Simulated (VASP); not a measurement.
# CsCdCl3: lattice, stiffness and zone-centre modes, part 2 of 2

What lattice, stiffness and vibrations does CsCdCl3 have at one level of theory? The starting structure is a measured crystal structure from the Crystallography Open Database. All runs use LDA.

VASP 6.6.1.

So far. Step 3 (Elastic constants): The elastic tensor has C11 = 78.3, C12 = 25.2, C44 = 14.5 GPa; its Hill averages are a bulk modulus of 42.9 and a shear modulus of 18.5 GPa. Step 4 (Modes of the relaxed cell): The zone-centre modes at 26.909 Å³ an atom are T1u (3) 261.7, T1u (2) 79.1, T2u 77.1, T1u (1) 49.1 cm⁻¹.

The database entry behind the starting cell is an old determination (1928), so it need not match the best structure at ambient conditions.

### 5. Modes at 0.97 of that volume

Level of this step: LDA; plane waves and PAW (Cs_sv, Cd, Cl) (VASP).

Shape and positions were first relaxed at this volume, in a run that isn't shown.

INCAR reads:

```
SYSTEM = CsCdCl3
PREC = Accurate
ENCUT = 500
EDIFF = 1E-08
NELM = 100
ISMEAR = 0
SIGMA = 0.03
LREAL = .FALSE.
ALGO = Normal
GGA = CA
NBANDS = 27
LORBIT = 11
LWAVE = .FALSE.
LCHARG = .FALSE.
KPAR = 8
IBRION = 8
LEPSILON = .TRUE.
LPEAD = .TRUE.
ISIF = 2
```

POSCAR reads:

```
CsCdCl3
1.0
    5.0723891935      0.0000000000      0.0000000000
    0.0000000000      5.0723891935      0.0000000000
    0.0000000000      0.0000000000      5.0723891935
Cs Cd Cl
1 1 3
Direct
    0.0000000000      0.0000000000      0.0000000000
    0.5000000000      0.5000000000      0.5000000000
    0.5000000000      0.5000000000      0.0000000000
    0.5000000000      0.0000000000      0.5000000000
    0.0000000000      0.5000000000      0.5000000000
```

KPOINTS reads:

```
Automatic mesh
0
Gamma
8 8 8
0 0 0
```

The projector-augmented-wave data sets are Cs_sv, Cd and Cl (LDA family, release 64).

Launch:

```
$ mpirun -np 8 vasp_std
```

Output:

```text
[... set-up lines as in an earlier step ...]
 entering main loop
       N       E                     dE             d eps       ncg     rms          rms(c)
DAV:   1     0.298385500678E+03    0.29839E+03   -0.19693E+04  1890   0.137E+03
DAV:   2     0.395595476513E+01   -0.29443E+03   -0.28745E+03  2357   0.290E+02
DAV:   3    -0.175083605420E+02   -0.21464E+02   -0.21408E+02  2173   0.833E+01
DAV:   4    -0.177732493076E+02   -0.26489E+00   -0.26468E+00  2430   0.102E+01
[...]
DAV:  13    -0.168206709630E+02   -0.13840E-06   -0.17532E-06  2415   0.939E-03    0.273E-03
DAV:  14    -0.168206709670E+02   -0.40300E-08   -0.27160E-07  2286   0.379E-03    0.143E-03
DAV:  15    -0.168206709628E+02    0.42492E-08   -0.15841E-08  1478   0.770E-04
   1 F= -.16820671E+02 E0= -.16820671E+02  d E =-.104887E-12
 Linear response reoptimize wavefunctions to high precision
DAV:   1    -0.168206709614E+02    0.13715E-08   -0.10064E-08  2235   0.936E-04
DAV:   2    -0.168206709615E+02   -0.92768E-10   -0.48872E-10  1212   0.160E-04
 Linear response to external field (no local field effect), progress :
[...]
RMM:  12    -0.199435753456E+00    0.24608E-08    0.29432E-08 10972   0.136E-04    0.314E-07
 first order change of Fermi-energy   0.26262E-01
 force on displaced ion       3 direction 1 :  -0.902   0.000   0.000
 Born effective charge ion    3 direction 1 :  -0.926   0.000   0.000
 Linear response progress:
  Degree of freedom:   4/  4
       N       E                     dE             d eps       ncg     rms          rms(c)
RMM:   1    -0.199100183490E+00   -0.19910E+00    0.46979E-02  8025   0.194E+00
RMM:   2    -0.198320307768E+00    0.77988E-03   -0.40242E-03  6463   0.298E-01    0.161E-01
RMM:   3    -0.198849386895E+00   -0.52908E-03   -0.50553E-04  6462   0.869E-02    0.787E-02
RMM:   4    -0.199247463059E+00   -0.39808E-03   -0.17908E-04  6723   0.457E-02    0.181E-02
[...]
RMM:  11    -0.199209577077E+00   -0.25794E-07   -0.90243E-08  7585   0.150E-04    0.122E-05
RMM:  12    -0.199209608882E+00   -0.31805E-07   -0.49461E-09  7602   0.143E-04    0.180E-06
RMM:  13    -0.199209602082E+00    0.67996E-08    0.60928E-08  7377   0.141E-04    0.489E-07
 first order change of Fermi-energy  -0.71579E-01
 force on displaced ion       3 direction 3 :   0.000   0.000  -8.689
 Born effective charge ion    3 direction 3 :   0.000   0.000  -2.154
 Born effective charges drift removed
 Linear response finished
```

Run time: 6.3 min. Hardware: 8 MPI ranks of Intel Xeon Platinum 8559C (Emerald Rapids), shared host; peak memory 9.2 GiB; 50 min of CPU time.

Parts of OUTCAR (step 5):

```text
  Total        1.1316894      1.1316894      1.1316894     -0.0000000      0.0000000     -0.0000000
  in kB       13.8931303     13.8931303     13.8931303     -0.0000000      0.0000000     -0.0000000
  external PRESSURE =      13.8931303 kB  Pullay stress =       0.0000000 kB

 POSITION                                       TOTAL-FORCE (eV/Angst)
 -----------------------------------------------------------------------------------
      0.00000      0.00000      0.00000         0.000000      0.000000      0.000000
      2.53619      2.53619      2.53619         0.000000      0.000000      0.000000
      2.53619      2.53619      0.00000         0.000000      0.000000      0.000000
      2.53619      0.00000      2.53619         0.000000      0.000000      0.000000
      0.00000      2.53619      2.53619         0.000000      0.000000      0.000000
 -----------------------------------------------------------------------------------
    total drift:                                0.000000      0.000000     -0.000000

 MACROSCOPIC STATIC DIELECTRIC TENSOR (including local field effects in DFT)
 ------------------------------------------------------
           3.716768    -0.000000    -0.000000
          -0.000000     3.716768    -0.000000
           0.000000     0.000000     3.716768
 ------------------------------------------------------

 MACROSCOPIC STATIC DIELECTRIC TENSOR IONIC CONTRIBUTION
 ------------------------------------------------------
           7.214659     0.000000     0.000000
           0.000000     7.214659     0.000000
           0.000000     0.000000     7.214659
 ------------------------------------------------------

[... 1 part as in an earlier step ...]

[... 1 further part left out ...]
```

The zone-centre modes at 26.102 Å³ an atom are T1u (3) 283.2, T1u (2) 83.4, T2u 78.2, T1u (1) 48.1 cm⁻¹.

### 6. Modes at 1.03 of that volume

Shape and positions were first relaxed at this volume, in a run that isn't shown.

INCAR is that of step 5.

Changes to POSCAR since step 5:

```diff
@@ -2,5 +2,5 @@
 1.0
-    5.0723891935      0.0000000000      0.0000000000
-    0.0000000000      5.0723891935      0.0000000000
-    0.0000000000      0.0000000000      5.0723891935
+    5.1748893184      0.0000000000      0.0000000000
+    0.0000000000      5.1748893184      0.0000000000
+    0.0000000000      0.0000000000      5.1748893184
 Cs Cd Cl
```

KPOINTS is that of step 5.

Launch:

```
$ mpirun -np 8 vasp_std
```

Output:

```text
[... set-up lines as in an earlier step ...]
 entering main loop
       N       E                     dE             d eps       ncg     rms          rms(c)
DAV:   1     0.296539814153E+03    0.29654E+03   -0.19399E+04  1890   0.136E+03
DAV:   2     0.457762650025E+01   -0.29196E+03   -0.28483E+03  2367   0.288E+02
DAV:   3    -0.175625939127E+02   -0.22140E+02   -0.22082E+02  2218   0.833E+01
DAV:   4    -0.178306498136E+02   -0.26806E+00   -0.26782E+00  2383   0.102E+01
[...]
DAV:  12    -0.168249716326E+02    0.67313E-06   -0.14364E-05  2445   0.304E-02    0.446E-03
DAV:  13    -0.168249715703E+02    0.62277E-07   -0.97653E-07  2466   0.691E-03    0.983E-04
DAV:  14    -0.168249715737E+02   -0.34051E-08   -0.86962E-08  2424   0.181E-03
   1 F= -.16824972E+02 E0= -.16824972E+02  d E =-.976679E-14
 Linear response reoptimize wavefunctions to high precision
DAV:   1    -0.168249715717E+02    0.20855E-08   -0.65810E-09  2275   0.647E-04
DAV:   2    -0.168249715717E+02   -0.21828E-10   -0.17129E-10  1236   0.930E-05
 Linear response to external field (no local field effect), progress :
[...]
RMM:  14    -0.199305053510E+00    0.29410E-09    0.84669E-08 11411   0.965E-05    0.153E-07
 first order change of Fermi-energy  -0.54869E-01
 force on displaced ion       3 direction 1 :  -0.776   0.000   0.000
 Born effective charge ion    3 direction 1 :  -0.908   0.000   0.000
 Linear response progress:
  Degree of freedom:   4/  4
       N       E                     dE             d eps       ncg     rms          rms(c)
RMM:   1    -0.198845123088E+00   -0.19885E+00    0.43555E-02  7978   0.191E+00
RMM:   2    -0.198039896634E+00    0.80523E-03   -0.39255E-03  6408   0.287E-01    0.148E-01
RMM:   3    -0.198541666638E+00   -0.50177E-03   -0.51316E-04  6415   0.861E-02    0.706E-02
RMM:   4    -0.198912163097E+00   -0.37050E-03   -0.17990E-04  6686   0.452E-02    0.167E-02
[...]
RMM:  11    -0.198872686980E+00   -0.35906E-07   -0.74781E-09  7438   0.104E-04    0.145E-05
RMM:  12    -0.198872721844E+00   -0.34865E-07   -0.23339E-08  7430   0.934E-05    0.375E-06
RMM:  13    -0.198872722743E+00   -0.89847E-09   -0.23431E-08  7230   0.915E-05    0.586E-07
 first order change of Fermi-energy  -0.79752E-01
 force on displaced ion       3 direction 3 :   0.000   0.000  -6.288
 Born effective charge ion    3 direction 3 :   0.000   0.000  -2.242
 Born effective charges drift removed
 Linear response finished
```

Wall time 5.9 min (8 MPI ranks); peak memory 9.6 GiB; 47 min of CPU time.

From OUTCAR (step 6):

```text
  Total       -1.0296957     -1.0296957     -1.0296957     -0.0000000     -0.0000000      0.0000000
  in kB      -11.9046406    -11.9046406    -11.9046406     -0.0000000     -0.0000000      0.0000000
  external PRESSURE =     -11.9046406 kB  Pullay stress =       0.0000000 kB

 POSITION                                       TOTAL-FORCE (eV/Angst)
 -----------------------------------------------------------------------------------
      0.00000      0.00000      0.00000         0.000000      0.000000      0.000000
      2.58744      2.58744      2.58744         0.000000      0.000000      0.000000
      2.58744      2.58744      0.00000         0.000000      0.000000      0.000000
      2.58744      0.00000      2.58744         0.000000      0.000000      0.000000
      0.00000      2.58744      2.58744         0.000000      0.000000      0.000000
 -----------------------------------------------------------------------------------
    total drift:                                0.000000      0.000000     -0.000000

 MACROSCOPIC STATIC DIELECTRIC TENSOR (including local field effects in DFT)
 ------------------------------------------------------
           3.656298    -0.000000     0.000000
           0.000000     3.656298     0.000000
          -0.000000    -0.000000     3.656298
 ------------------------------------------------------

 MACROSCOPIC STATIC DIELECTRIC TENSOR IONIC CONTRIBUTION
 ------------------------------------------------------
           8.679300    -0.000000     0.000000
          -0.000000     8.679300     0.000000
           0.000000     0.000000     8.679300
 ------------------------------------------------------

[... 1 part as in an earlier step ...]

[... 1 further part left out ...]
```

The zone-centre modes at 27.716 Å³ an atom are T1u (3) 240.0, T1u (2) 73.7, T2u 71.9, T1u (1) 48.2 cm⁻¹.

### 7. Comparison

```
                         run  volume (Å³/atom)  T1u (3)  T1u (2)   T2u  T1u (1)  core minutes
                  relaxation            26.909        -        -     -        -          1.09
           elastic constants            26.909        -        -     -        -          72.0
   modes of the relaxed cell            26.909    261.7     79.1  77.1     49.1          53.9
modes at 0.97 of that volume            26.102    283.2     83.4  78.2     48.1          50.3
modes at 1.03 of that volume            27.716    240.0     73.7  71.9     48.2          46.9
```

Modes are in cm⁻¹, degenerate ones as one, matched by symmetry and order. A number in brackets counts the listed modes of one symmetry from the lowest. The symmetry labels come from an automatic analysis and can be wrong where levels nearly coincide. Core minutes are wall time times ranks of the run shown, on a shared host.

### 8. Summary of results

* relaxed volume: 26.91 Å³/atom
* bulk modulus from two volumes: 42.9 GPa
* Hill shear modulus: 18.5 GPa
* mode T1u (3): 261.7 cm⁻¹
* mode T1u (2): 79.1 cm⁻¹
* mode T2u: 77.1 cm⁻¹
* mode T1u (1): 49.1 cm⁻¹
* Grüneisen parameter of T1u (3): 2.76
* Grüneisen parameter of T1u (2): 2.06
* Grüneisen parameter of T2u: 1.41

At the LDA level CsCdCl3 relaxes to 26.91 Å³ an atom. The bulk modulus is 42.9 GPa from the pressures at two volumes and 42.9 GPa as the Hill average of the elastic tensor, so the two routes agree. The mode Grüneisen parameters, from the cells at 0.97 and 1.03 of the volume, run from 1.41 (T2u) to 2.76 (T1u (3)). Levels that come within 1 cm⁻¹ of another or under 2 cm⁻¹, or whose frequency doesn't run one way with the volume, are left out of this. For T2u the slope differs between compression and expansion, so this parameter is only a rough mean. The dielectric constants and Born charges in the logs aren't compared here; at a small gap they can be far off, and in a run without a gap they mean nothing. The frequencies are harmonic, and the splitting of polar modes by their long-range field is left out. All values are for a static lattice. Further runs on this material are not shown.

[Lines on the potential files, build, host, timing and source positions are cut from VASP's logs without a mark.]

[Logs are printed without paths, hosts, clocks, repeated set-up lines and the standing remarks that a program may print on its own settings, such as how far it seeks lower states.]

[Hosts, paths, dates, database ids (printed as entryN), source tags and the programs' standing remarks are cut or masked in the printed files.]
